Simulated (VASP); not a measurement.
# BiClO (P4/nmm) in VASP: further runs

Runs on BiClO. Level: r2SCAN. Tasks: single point.

All numbers are computed with VASP 6.6.1; they aren't measurements. Logs are shortened: lines on timing, memory, paths and dates and some standing lists are left out, and cuts for length are marked.

**1. The cell of the first run**

It takes space group P4/nmm (No. 129, tetragonal). The conventional cell has a = 3.896 Å, b = 3.896 Å, c = 7.798 Å, α = 90.00°, β = 90.00°, γ = 90.00°. Bi (site symmetry 4mm) has 4 O at 2.32 Å and 4 Cl at 3.08 Å within 3.1 Å. Within 4.1 Å of Cl (site symmetry 4mm) lie 6 Bi at 3.08 to 3.91 Å and 4 O at 3.27 Å and 8 Cl at 3.74 to 3.90 Å. Within 3.1 Å of O (site symmetry -4m2) lie 4 Bi at 2.32 Å and 4 O at 2.75 Å.

**2. Single point, r2SCAN (19.73 Å³/atom)**

POSCAR

```
BiClO
1.0
    3.8957296766      0.0000000000      0.0000000000
    0.0000000000      3.8957296766      0.0000000000
    0.0000000000      0.0000000000      7.7984839031
Bi Cl O
2 2 2
Direct
    0.0000000000      0.5000000000      0.1612999892
    0.5000000000      0.0000000000      0.8387000108
    0.0000000000      0.5000000000      0.6626048586
    0.5000000000      0.0000000000      0.3373951414
    0.0000000000      0.0000000000      0.0000000000
    0.5000000000      0.5000000000      0.0000000000
```

INCAR.step1

```
ALGO = Normal
EDIFF = 1E-4
ENCUT = 520
GGA = PE
ISMEAR = 0
LASPH = T
LCHARG = F
LREAL = F
LWAVE = T
NBANDS = 37
NELM = 80
PREC = Accurate
SIGMA = 0.02
```

INCAR.step2

```
ALGO = Normal
EDIFF = 1E-6
ENCUT = 520
ISIF = 2
ISMEAR = 0
ISTART = 1
LASPH = T
LCHARG = F
LMIXTAU = T
LREAL = F
LWAVE = F
METAGGA = R2SCAN
NBANDS = 37
NELM = 80
PREC = Accurate
SIGMA = 0.02
```

KPOINTS

```
k-points
0
Gamma
  6 6 4
```

Potentials or basis: VASP PAW PBE potentials, release 64 (Bi_d, Cl, O).

The run is started by

```console
$ cat potpaw_PBE.64/Bi_d/POTCAR potpaw_PBE.64/Cl/POTCAR potpaw_PBE.64/O/POTCAR > POTCAR
$ cp INCAR.step1 INCAR
$ mpirun -np 1 vasp_std > vasp.out
$ cp INCAR.step2 INCAR
$ mpirun -np 1 vasp_std > vasp.out
```

OUTCAR:

```text
EDIFF = 1E-6
   ENCUT = 520
   ISIF = 2
   ISMEAR = 0
   ISTART = 1
   LASPH = T
   LREAL = F
   METAGGA = R2SCAN
   NELM = 80
   PREC = Accurate

 ion  position               nearest neighbor table
   1  0.000  0.500  0.161-   5 2.32   6 2.32   5 2.32   6 2.32   4 3.08   4 3.08   4 3.08   4 3.08
                             2 3.73   2 3.73   2 3.73   2 3.73
   2  0.500  0.000  0.839-   5 2.32   6 2.32   6 2.32   5 2.32   3 3.08   3 3.08   3 3.08   3 3.08
                             1 3.73   1 3.73   1 3.73   1 3.73
   3  0.000  0.500  0.663-   2 3.08   2 3.08   2 3.08   2 3.08
   4  0.500  0.000  0.337-   1 3.08   1 3.08   1 3.08   1 3.08
   5  0.000  0.000  0.000-   1 2.32   2 2.32   1 2.32   2 2.32
   6  0.500  0.500  0.000-   1 2.32   2 2.32   2 2.32   1 2.32

  LATTYP: Found a simple tetragonal cell.
 ALAT       =     3.8957296766
 C/A-ratio  =     2.0018031410

  Lattice vectors:

 A1 = (   3.8957296766,   0.0000000000,   0.0000000000)
 A2 = (   0.0000000000,   3.8957296766,   0.0000000000)
 A3 = (   0.0000000000,   0.0000000000,   7.7984839031)

Analysis of symmetry for initial positions (statically):
=====================================================================
 Subroutine PRICEL returns:
 Original cell was already a primitive cell.

 Routine SETGRP: Setting up the symmetry group for a
 simple tetragonal supercell.

 Subroutine GETGRP returns: Found 16 space group operations
 (whereof  8 operations were pure point group operations)
 out of a pool of 16 trial point group operations.

The static configuration has the point symmetry D_2d.
 The point group associated with its full space group is D_4h.

Analysis of symmetry for dynamics (positions and initial velocities):
=====================================================================
 Subroutine PRICEL returns:
 Original cell was already a primitive cell.

 Routine SETGRP: Setting up the symmetry group for a
 simple tetragonal supercell.

 Subroutine GETGRP returns: Found 16 space group operations
 (whereof  8 operations were pure point group operations)
 out of a pool of 16 trial point group operations.

The dynamic configuration has the point symmetry D_2d.
 The point group associated with its full space group is D_4h.

 Subroutine INISYM returns: Found 16 space group operations
 (whereof  8 operations are pure point group operations),
 and found     1 'primitive' translations

----------------------------------------------------------------------------------------

                                     Primitive cell

  volume of cell :     118.3553

  direct lattice vectors                    reciprocal lattice vectors
     3.895729677  0.000000000  0.000000000     0.256691322  0.000000000  0.000000000
     0.000000000  3.895729677  0.000000000     0.000000000  0.256691322  0.000000000
     0.000000000  0.000000000  7.798483903     0.000000000  0.000000000  0.128230052

  length of vectors
     3.895729677  3.895729677  7.798483903     0.256691322  0.256691322  0.128230052

  position of ions in fractional coordinates (direct lattice)
     0.000000000  0.500000000  0.161299989
     0.500000000  0.000000000  0.838700011
     0.000000000  0.500000000  0.662604859
     0.500000000  0.000000000  0.337395141
     0.000000000  0.000000000  0.000000000
     0.500000000  0.500000000  0.000000000

  ion indices of the primitive-cell ions
   primitive index   ion index
                 1           1
                 2           2
                 3           3
                 4           4
                 5           5
                 6           6

----------------------------------------------------------------------------------------

 KPOINTS: k-points

Automatic generation of k-mesh.
 Grid dimensions read from file:
 generate k-points for:    6    6    4

 Generating k-lattice:

  Cartesian coordinates                     Fractional coordinates (reciprocal lattice)
     0.042781887  0.000000000  0.000000000     0.166666667  0.000000000  0.000000000
     0.000000000  0.042781887  0.000000000     0.000000000  0.166666667  0.000000000
     0.000000000  0.000000000  0.032057513     0.000000000  0.000000000  0.250000000

  Length of vectors
     0.042781887  0.042781887  0.032057513

  Shift w.r.t. Gamma in fractional coordinates (k-lattice)
     0.000000000  0.000000000  0.000000000

 Subroutine IBZKPT returns following result:
 ===========================================

 Found     30 irreducible k-points:

 Following reciprocal coordinates:
            Coordinates               Weight
  0.000000  0.000000  0.000000      1.000000
  0.166667  0.000000  0.000000      4.000000
  0.333333  0.000000  0.000000      4.000000
  0.500000  0.000000  0.000000      2.000000
  0.166667  0.166667  0.000000      4.000000
  0.333333  0.166667  0.000000      8.000000
[... 16 lines left out ...]
  0.333333  0.000000  0.500000      4.000000
  0.500000  0.000000  0.500000      2.000000
 [... further k-points ...]
   k-points           NKPTS =     30   k-points in BZ     NKDIM =     30   number of bands    NBANDS=     37
   number of dos      NEDOS =    301   number of ions     NIONS =      6
   total plane-waves  NPLWV =  54000
   dimension x,y,z NGX =    30 NGY =   30 NGZ =   60
   dimension x,y,z NGXF=    60 NGYF=   60 NGZF=  120
   ions per type =               2   2   2
   NGX,Y,Z   is equivalent  to a cutoff of  12.80, 12.80, 12.79 a.u.
   NGXF,Y,Z  is equivalent  to a cutoff of  25.60, 25.60, 25.58 a.u.
 SYSTEM =  unknown system
   PREC   = accura    normal or accurate (medium, high low for compatibility)
   ISTART =      1    job   : 0-new  1-cont  2-samecut
   ICHARG =      0    charge: 1-file 2-atom 10-const
   ISPIN  =      1    spin polarized calculation?
   LNONCOLLINEAR =      F non collinear calculations
   LSORBIT =      F    spin-orbit coupling
   LASPH  =      T    aspherical Exc in radial PAW
   ENCUT  =  520.0 eV  38.22 Ry    6.18 a.u.   7.24  7.24 14.50*2*pi/ulx,y,z
   NELM   =     80;   NELMIN=  2; NELMDL=  0     # of ELM steps
   EDIFF  = 0.1E-05   stopping-criterion for ELM
   LREAL  =      F    real-space projection
   EDIFFG = 0.1E-04   stopping-criterion for IOM
   NSW    =      0    number of steps for IOM
   IBRION =     -1    ionic relax: 0-MD 1-quasi-New 2-CG
   NFREE  =      0    steps in history (QN), initial steepest desc. (CG)
   ISIF   =      2    stress and relaxation
   ISYM   =      2    0-nonsym 1-usesym 2-fastsym
   POTIM  = 0.5000    time-step for ionic-motion
   TEBEG  =    0.0;   TEEND  =   0.0 temperature during run
   PSTRESS=    0.0 pullay stress
   NELECT =      56.0000    total number of electrons
   NUPDOWN=      -1.0000    fix difference up-down
   EMIN   =  10.00;   EMAX   =-10.00  energy-range for DOS
   EFERMI =   0.00;   METHOD = LEGACY
   ISMEAR =     0;   SIGMA  =   0.02  broadening in eV -4-tet -1-fermi 0-gaus
   EFERMI_NEDOS =   21; number of points for ismear=-14 and -15
   IALGO  =     38    algorithm
   IMIX   =      4    mixing-type and parameters
     AMIX     =   0.40;   BMIX     =  1.00
     AMIX_MAG =   1.60;   BMIX_MAG =  1.00
  volume/ion in A,a.u.               =      19.73       133.12
  Fermi-wavevector in a.u.,A,eV,Ry     =   1.275679  2.410685 22.141552  1.627358
  Thomas-Fermi vector in A             =   2.408378
   LORBIT       =      0    0 simple, 1 ext, 2 COOP (PROOUT), +10 PAW based schemes
   METAGGA = R2SCAN    functional components
   LHFCALC =     F    Hartree Fock is set to
   AEXX    =    0.0000 exact exchange contribution
   IVDW    =     0    specifies the selected vdW correction
   LEPSILON=     F    determine dielectric tensor
   LRPA    =     F    only Hartree local field effects (RPA)
 non-spin polarized calculation
 Gauss-broadening in eV      SIGMA  =   0.02
  energy-cutoff  :      520.00
  volume of cell :      118.36
 maximum number of plane-waves:      3234
 NGX is ok and might be reduce to    30
   NGX = 15   NGY = 15   NGZ = 29

 number of electron      55.9999999 magnetization

 Free energy of the ion-electron system (eV)
  ---------------------------------------------------
  ext. energy  EPLUGINS =         0.00000000
  ---------------------------------------------------
  free energy    TOTEN  =      -149.49826130 eV

  energy without entropy =     -149.49826130  energy(sigma->0) =     -149.49826130

 E-fermi :   3.8316     XC(G=0): -10.4984

 val. band max:        3.6861209848   @ k =   0.3333   0.0000   0.5000
 cond. band min:       6.7389640263   @ k =   0.0000   0.0000   0.5000
 fundamental gap:      3.0528430415
 Fermi energy:         3.8315914183

 k-point     1 :       0.0000    0.0000    0.0000
  band No.  band energies     occupation
      1     -18.9436      2.00000
      2     -18.6975      2.00000
      3     -18.6975      2.00000
      4     -18.6965      2.00000
      5     -18.6836      2.00000
      6     -18.6521      2.00000
[... 29 lines left out ...]
     36      13.4444      0.00000
     37      13.7520      0.00000

 k-point     2 :       0.1667    0.0000    0.0000
  band No.  band energies     occupation
      1     -18.9338      2.00000
      2     -18.6967      2.00000
      3     -18.6964      2.00000
      4     -18.6951      2.00000
      5     -18.6732      2.00000
      6     -18.6660      2.00000
[... 29 lines left out ...]
     36      13.8343      0.00000
     37      13.9653      0.00000

 k-point     3 :       0.3333    0.0000    0.0000
  band No.  band energies     occupation
      1     -18.9092      2.00000
      2     -18.7792      2.00000
      3     -18.6905      2.00000
      4     -18.6892      2.00000
      5     -18.6729      2.00000
      6     -18.6671      2.00000
[... 29 lines left out ...]
     36      14.2009      0.00000
     37      14.2332      0.00000
[... 761 lines left out ...]
 k-point    23 :       0.3333    0.0000    0.5000
  band No.  band energies     occupation
      1     -18.9092      2.00000
      2     -18.7792      2.00000
      3     -18.6907      2.00000
      4     -18.6892      2.00000
      5     -18.6731      2.00000
      6     -18.6671      2.00000
[... 29 lines left out ...]
     36      14.8410      0.00000
     37      14.9012      0.00000

 k-point    24 :       0.5000    0.0000    0.5000
  band No.  band energies     occupation
      1     -18.8619      2.00000
      2     -18.8619      2.00000
      3     -18.6808      2.00000
      4     -18.6808      2.00000
      5     -18.6807      2.00000
      6     -18.6807      2.00000
[... 29 lines left out ...]
     36      14.3521      0.00000
     37      14.9996      0.00000

 [... further k-points ...]

------------------------ aborting loop because EDIFF is reached ----------------------------------------

  FORCE on cell =-STRESS in cart. coord.  units (eV):
  Direction    XX          YY          ZZ          XY          YZ          ZX
  --------------------------------------------------------------------------------------
  -------------------------------------------------------------------------------------
  Total       -0.3128686     -0.3128686     -0.3432823      0.0000000      0.0000000      0.0000000
  in kB       -4.2353055     -4.2353055     -4.6470160      0.0000000      0.0000000      0.0000000
  external PRESSURE =      -4.3725423 kB  Pullay stress =       0.0000000 kB

 VOLUME and BASIS-vectors are now :
 -----------------------------------------------------------------------------
  energy-cutoff  :      520.00
  volume of cell :      118.36
      direct lattice vectors                 reciprocal lattice vectors
     3.895729677  0.000000000  0.000000000     0.256691322  0.000000000  0.000000000
     0.000000000  3.895729677  0.000000000     0.000000000  0.256691322  0.000000000
     0.000000000  0.000000000  7.798483903     0.000000000  0.000000000  0.128230052

 POSITION                                       TOTAL-FORCE (eV/Angst)
 -----------------------------------------------------------------------------------
      0.00000      1.94786      1.25790         0.000000     -0.000000      0.109210
      1.94786      0.00000      6.54059        -0.000000     -0.000000     -0.109210
      0.00000      1.94786      5.16731         0.000000      0.000000     -0.002487
      1.94786      0.00000      2.63117         0.000000     -0.000000      0.002487
      0.00000      0.00000      0.00000         0.000000     -0.000000      0.000000
      1.94786      1.94786      0.00000         0.000000      0.000000      0.000000
 -----------------------------------------------------------------------------------
    total drift:                                0.000000      0.000000     -0.000000

  FREE ENERGIE OF THE ION-ELECTRON SYSTEM (eV)
  ---------------------------------------------------
  free  energy   TOTEN  =      -149.4982613023 eV

  energy  without entropy=     -149.4982613023  energy(sigma->0) =     -149.49826130
```

Wall time 9.4 min (1 thread of AMD EPYC 7R13, shared host); peak memory 0.27 GiB.

What came out:

| Property | Result |
| --- | --- |
| Free energy | -149.4983 eV |
| Pressure | -0.4 GPa |
| Largest force | 0.109 eV/Å |
| Band gap on the k mesh | 3.05 eV (least direct gap 3.45 eV) |

Forces in eV/Å, atoms in the order of the input:
```
Bi   0.000  0.000  0.109
Bi   0.000  0.000 -0.109
Cl   0.000  0.000 -0.002
Cl   0.000  0.000  0.002
O    0.000  0.000  0.000
O    0.000  0.000  0.000
```

Caveat: the PAW data sets were made with another functional, which shifts forces and pressure a little; spin-orbit coupling is left out, which moves the levels of the heavy elements.

(Part 1 of 2 ends here.)
